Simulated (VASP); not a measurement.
# BaScO3 (Pm-3m) in VASP: notebook, part 2 of 2

VASP 6.6.1.

## (4) Single point, PBEsol

This run uses another cell than the first one, of 14.02 Å³/atom.

Contents of INCAR:

```
ALGO = Normal
EDIFF = 1E-7
ENCUT = 520
GGA = PS
ISIF = 2
ISMEAR = -1
LASPH = True
LCHARG = True
LELF = True
LREAL = False
LVHAR = True
LWAVE = False
NBANDS = 28
NELM = 80
PREC = Accurate
SIGMA = 0.1
```

Contents of KPOINTS:

```
k-points
0
Gamma
  6 6 6
```

Contents of POSCAR:

```
BaScO3
1.0
    4.1229663300      0.0000000000      0.0000000000
    0.0000000000      4.1229663300      0.0000000000
    0.0000000000      0.0000000000      4.1229663300
Ba Sc O
1 1 3
Direct
    0.0000000000      0.0000000000      0.0000000000
    0.5000000000      0.5000000000      0.5000000000
    0.5000000000      0.5000000000      0.0000000000
    0.5000000000      0.0000000000      0.5000000000
    0.0000000000      0.5000000000      0.5000000000
```

Potentials or basis: VASP PAW PBE potentials, release 64 (Ba_sv, Sc_sv, O).

Launch:

```bash
cat potpaw_PBE.64/Ba_sv/POTCAR potpaw_PBE.64/Sc_sv/POTCAR potpaw_PBE.64/O/POTCAR > POTCAR
mpirun -np 1 vasp_std > vasp.out
```

OUTCAR:

```text
EDIFF = 1E-7
   ENCUT = 520
   GGA = PS
   ISIF = 2
   ISMEAR = -1
   LASPH = True
   LREAL = False
   NELM = 80
   PREC = Accurate

 ion  position               nearest neighbor table
   1  0.000  0.000  0.000-   3 2.92   4 2.92   5 2.92   4 2.92   5 2.92   3 2.92   5 2.92   5 2.92
                             3 2.92   4 2.92   4 2.92   3 2.92   2 3.57   2 3.57   2 3.57   2 3.57
   2  0.500  0.500  0.500-   3 2.06   4 2.06   5 2.06   3 2.06   4 2.06   5 2.06   1 3.57   1 3.57
                             1 3.57   1 3.57   1 3.57   1 3.57   1 3.57   1 3.57
   3  0.500  0.500  0.000-   2 2.06   2 2.06   1 2.92   1 2.92   1 2.92   1 2.92
   4  0.500  0.000  0.500-   2 2.06   2 2.06   1 2.92   1 2.92   1 2.92   1 2.92
   5  0.000  0.500  0.500-   2 2.06   2 2.06   1 2.92   1 2.92   1 2.92   1 2.92

  LATTYP: Found a simple cubic cell.
 ALAT       =     4.1229663300

  Lattice vectors:

 A1 = (   4.1229663300,   0.0000000000,   0.0000000000)
 A2 = (   0.0000000000,   4.1229663300,   0.0000000000)
 A3 = (   0.0000000000,   0.0000000000,   4.1229663300)

Analysis of symmetry for initial positions (statically):
=====================================================================
 Subroutine PRICEL returns:
 Original cell was already a primitive cell.

 Routine SETGRP: Setting up the symmetry group for a
 simple cubic supercell.

 Subroutine GETGRP returns: Found 48 space group operations
 (whereof 48 operations were pure point group operations)
 out of a pool of 48 trial point group operations.

The static configuration has the point symmetry O_h .

Analysis of symmetry for dynamics (positions and initial velocities):
=====================================================================
 Subroutine PRICEL returns:
 Original cell was already a primitive cell.

 Routine SETGRP: Setting up the symmetry group for a
 simple cubic supercell.

 Subroutine GETGRP returns: Found 48 space group operations
 (whereof 48 operations were pure point group operations)
 out of a pool of 48 trial point group operations.

The dynamic configuration has the point symmetry O_h .

 Subroutine INISYM returns: Found 48 space group operations
 (whereof 48 operations are pure point group operations),
 and found     1 'primitive' translations

----------------------------------------------------------------------------------------

                                     Primitive cell

  volume of cell :      70.0857

  direct lattice vectors                    reciprocal lattice vectors
     4.122966330  0.000000000  0.000000000     0.242543819  0.000000000  0.000000000
     0.000000000  4.122966330  0.000000000     0.000000000  0.242543819  0.000000000
     0.000000000  0.000000000  4.122966330     0.000000000  0.000000000  0.242543819

  length of vectors
     4.122966330  4.122966330  4.122966330     0.242543819  0.242543819  0.242543819

  position of ions in fractional coordinates (direct lattice)
     0.000000000  0.000000000  0.000000000
     0.500000000  0.500000000  0.500000000
     0.500000000  0.500000000  0.000000000
     0.500000000  0.000000000  0.500000000
     0.000000000  0.500000000  0.500000000

  ion indices of the primitive-cell ions
   primitive index   ion index
                 1           1
                 2           2
                 3           3
                 4           4
[... 27 lines left out ...]

 Following reciprocal coordinates:
            Coordinates               Weight
  0.000000  0.000000  0.000000      1.000000
  0.166667  0.000000  0.000000      6.000000
  0.333333  0.000000  0.000000      6.000000
  0.500000  0.000000  0.000000      3.000000
  0.166667  0.166667  0.000000     12.000000
  0.333333  0.166667  0.000000     24.000000
[... 12 lines left out ...]
  0.500000  0.500000  0.333333      6.000000
  0.500000  0.500000  0.500000      1.000000
   k-points           NKPTS =     20   k-points in BZ     NKDIM =     20   number of bands    NBANDS=     28
   number of dos      NEDOS =    301   number of ions     NIONS =      5
   total plane-waves  NPLWV =  32768
   dimension x,y,z NGX =    32 NGY =   32 NGZ =   32
   dimension x,y,z NGXF=    64 NGYF=   64 NGZF=   64
   ions per type =               1   1   3
   NGX,Y,Z   is equivalent  to a cutoff of  12.90, 12.90, 12.90 a.u.
   NGXF,Y,Z  is equivalent  to a cutoff of  25.81, 25.81, 25.81 a.u.
 SYSTEM =  unknown system
   PREC   = accura    normal or accurate (medium, high low for compatibility)
   ISTART =      0    job   : 0-new  1-cont  2-samecut
   ICHARG =      2    charge: 1-file 2-atom 10-const
   ISPIN  =      1    spin polarized calculation?
   LNONCOLLINEAR =      F non collinear calculations
   LSORBIT =      F    spin-orbit coupling
   LASPH  =      T    aspherical Exc in radial PAW
   ENCUT  =  520.0 eV  38.22 Ry    6.18 a.u.   7.67  7.67  7.67*2*pi/ulx,y,z
   NELM   =     80;   NELMIN=  2; NELMDL= -5     # of ELM steps
   EDIFF  = 0.1E-06   stopping-criterion for ELM
   LREAL  =      F    real-space projection
   EDIFFG = 0.1E-05   stopping-criterion for IOM
   NSW    =      0    number of steps for IOM
   IBRION =     -1    ionic relax: 0-MD 1-quasi-New 2-CG
   NFREE  =      0    steps in history (QN), initial steepest desc. (CG)
   ISIF   =      2    stress and relaxation
   ISYM   =      2    0-nonsym 1-usesym 2-fastsym
   POTIM  = 0.5000    time-step for ionic-motion
   TEBEG  =    0.0;   TEEND  =   0.0 temperature during run
   PSTRESS=    0.0 pullay stress
   NELECT =      39.0000    total number of electrons
   NUPDOWN=      -1.0000    fix difference up-down
   EMIN   =  10.00;   EMAX   =-10.00  energy-range for DOS
   EFERMI =   0.00;   METHOD = LEGACY
   ISMEAR =    -1;   SIGMA  =   0.10  broadening in eV -4-tet -1-fermi 0-gaus
   EFERMI_NEDOS =   21; number of points for ismear=-14 and -15
   IALGO  =     38    algorithm
   IMIX   =      4    mixing-type and parameters
     AMIX     =   0.40;   BMIX     =  1.00
     AMIX_MAG =   1.60;   BMIX_MAG =  1.00
  volume/ion in A,a.u.               =      14.02        94.59
  Fermi-wavevector in a.u.,A,eV,Ry     =   1.346542  2.544595 24.669749  1.813175
  Thomas-Fermi vector in A             =   2.474365
   LORBIT       =      0    0 simple, 1 ext, 2 COOP (PROOUT), +10 PAW based schemes
   GGA     = PS    functional components
   LHFCALC =     F    Hartree Fock is set to
   AEXX    =    0.0000 exact exchange contribution
   IVDW    =     0    specifies the selected vdW correction
   LEPSILON=     F    determine dielectric tensor
   LRPA    =     F    only Hartree local field effects (RPA)
 non-spin polarized calculation
  energy-cutoff  :      520.00
  volume of cell :       70.09
 maximum number of plane-waves:      1924
 NGX is ok and might be reduce to    32
   NGX = 15   NGY = 15   NGZ = 15

 number of electron      39.0000014 magnetization

 Free energy of the ion-electron system (eV)
  ---------------------------------------------------
  ext. energy  EPLUGINS =         0.00000000
  ---------------------------------------------------
  free energy    TOTEN  =       -38.63119991 eV

  energy without entropy =      -38.47898152  energy(sigma->0) =      -38.55509071

 E-fermi :   1.8874     XC(G=0): -11.0160

 val. band max:        1.8789730231   @ k =   0.5000   0.5000   0.3333
 cond. band min:       1.8948801416   @ k =   0.1667   0.1667   0.0000
 fundamental gap:      0.0159071184
 Fermi energy:         1.8874060053

 k-point     1 :       0.0000    0.0000    0.0000
  band No.  band energies     occupation
      1     -44.1416      2.00000
      2     -23.0036      2.00000
      3     -23.0036      2.00000
      4     -23.0036      2.00000
      5     -22.8647      2.00000
      6     -14.2245      2.00000
[... 609 lines left out ...]
     27      11.7664      0.00000
     28      11.7664      0.00000

------------------------ aborting loop because EDIFF is reached ----------------------------------------

  FORCE on cell =-STRESS in cart. coord.  units (eV):
  Direction    XX          YY          ZZ          XY          YZ          ZX
  --------------------------------------------------------------------------------------
  -------------------------------------------------------------------------------------
  Total        1.5691504      1.5691504      1.5691504     -0.0000000     -0.0000000     -0.0000000
  in kB       35.8711906     35.8711906     35.8711906     -0.0000000     -0.0000000     -0.0000000
  external PRESSURE =      35.8711906 kB  Pullay stress =       0.0000000 kB

 VOLUME and BASIS-vectors are now :
 -----------------------------------------------------------------------------
  energy-cutoff  :      520.00
  volume of cell :       70.09
      direct lattice vectors                 reciprocal lattice vectors
     4.122966330  0.000000000  0.000000000     0.242543819  0.000000000  0.000000000
     0.000000000  4.122966330  0.000000000     0.000000000  0.242543819  0.000000000
     0.000000000  0.000000000  4.122966330     0.000000000  0.000000000  0.242543819

 POSITION                                       TOTAL-FORCE (eV/Angst)
 -----------------------------------------------------------------------------------
      0.00000      0.00000      0.00000         0.000000      0.000000      0.000000
      2.06148      2.06148      2.06148         0.000000      0.000000      0.000000
      2.06148      2.06148      0.00000         0.000000      0.000000      0.000000
      2.06148      0.00000      2.06148         0.000000      0.000000      0.000000
      0.00000      2.06148      2.06148         0.000000      0.000000      0.000000
 -----------------------------------------------------------------------------------
    total drift:                                0.000000     -0.000000     -0.000000

  FREE ENERGIE OF THE ION-ELECTRON SYSTEM (eV)
  ---------------------------------------------------
  free  energy   TOTEN  =       -38.6311999071 eV

  energy  without entropy=      -38.4789815195  energy(sigma->0) =      -38.55509071
```

OSZICAR:

```text
N       E                     dE             d eps       ncg     rms          rms(c)
DAV:   1     0.478358741811E+03    0.47836E+03   -0.19311E+04  1128   0.142E+03
DAV:   2     0.619519549768E+01   -0.47216E+03   -0.45451E+03  1248   0.438E+02
DAV:   3    -0.417302647447E+02   -0.47925E+02   -0.46669E+02  1524   0.142E+02
DAV:   4    -0.438817721113E+02   -0.21515E+01   -0.20868E+01  1776   0.314E+01
DAV:   5    -0.439139286035E+02   -0.32156E-01   -0.32079E-01  1508   0.335E+00    0.188E+01
DAV:   6    -0.387662188188E+02    0.51477E+01   -0.23530E+01  1836   0.415E+01    0.921E+00
DAV:   7    -0.386914449828E+02    0.74774E-01   -0.12827E+00  1668   0.686E+00    0.532E+00
DAV:   8    -0.386397153002E+02    0.51730E-01   -0.31786E-01  1804   0.499E+00    0.698E-01
DAV:   9    -0.386314381554E+02    0.82771E-02   -0.27958E-02  1444   0.104E+00    0.270E-01
DAV:  10    -0.386311204956E+02    0.31766E-03   -0.54600E-03  1796   0.751E-01    0.708E-02
DAV:  11    -0.386312267489E+02   -0.10625E-03   -0.85596E-04  1448   0.185E-01    0.477E-02
DAV:  12    -0.386312022853E+02    0.24464E-04   -0.25371E-04  1580   0.969E-02    0.163E-02
DAV:  13    -0.386312014799E+02    0.80542E-06   -0.45796E-05  1744   0.557E-02    0.846E-03
DAV:  14    -0.386311999944E+02    0.14855E-05   -0.88074E-06  1828   0.230E-02    0.163E-03
DAV:  15    -0.386311999071E+02    0.87234E-07   -0.24598E-07  1228   0.423E-03
   1 F= -.38631200E+02 E0= -.38555091E+02  d E =-.152218E+00
```

stdout:

```text
POSCAR found type information on POSCAR BaScO
 POSCAR found :  3 types and       5 ions
 scaLAPACK will be used
 -----------------------------------------------------------------------------
|                                                                             |
|                                                                             |
|     You enforced a specific xc type in the INCAR file but a different       |
|     I HOPE YOU KNOW WHAT YOU ARE DOING!                                     |
|                                                                             |
 -----------------------------------------------------------------------------

 LDA part: xc-table for (Slater+PW92), standard interpolation
 POSCAR, INCAR and KPOINTS ok, starting setup
 FFT: planning ... GRIDC
 FFT: planning ... GRID_SOFT
 FFT: planning ... GRID
 WAVECAR not read
 entering main loop
```

Run time: 75 s. Hardware: 1 thread of Intel Xeon 8259CL, shared host; peak memory 0.2 GiB.

Results:

```
Free energy            : -38.6312 eV
Pressure               : 3.6 GPa
Band gap on the k mesh : zero (an odd number of electrons rules out a gap without spin polarisation)
```

Caveat: the cell stands under pressure; the PAW data sets were made with another functional, which shifts forces and pressure a little; spin-orbit coupling is left out, which moves the levels of the heavy elements; an odd number of electrons without spin polarisation forces a metal; a magnetic or distorted state may lie lower.

## (5) The runs side by side

| cell | gap on the mesh (eV) | pressure (GPa) |
| --- | --- | --- |
| a = 4.051 Å, 5 atoms | none | 12.0 |
| a = 4.094 Å, 5 atoms | none | 6.7 |
| a = 4.123 Å, 5 atoms | none | 3.6 |

Alike in all rows: task single point; level PBEsol; potentials or basis VASP PAW PBE potentials, release 64 (Ba_sv, Sc_sv, O); no spin polarisation; k mesh 6 × 6 × 6; cutoff (eV) 520; smearing fermi-dirac 0.1 eV.

Caveats: the cell stands under pressure; the PAW data sets were made with another functional, which shifts forces and pressure a little; spin-orbit coupling is left out, which moves the levels of the heavy elements; an odd number of electrons without spin polarisation forces a metal; a magnetic or distorted state may lie lower.

Total energies depend on the potentials used, so only differences within one code and one set of settings carry meaning.
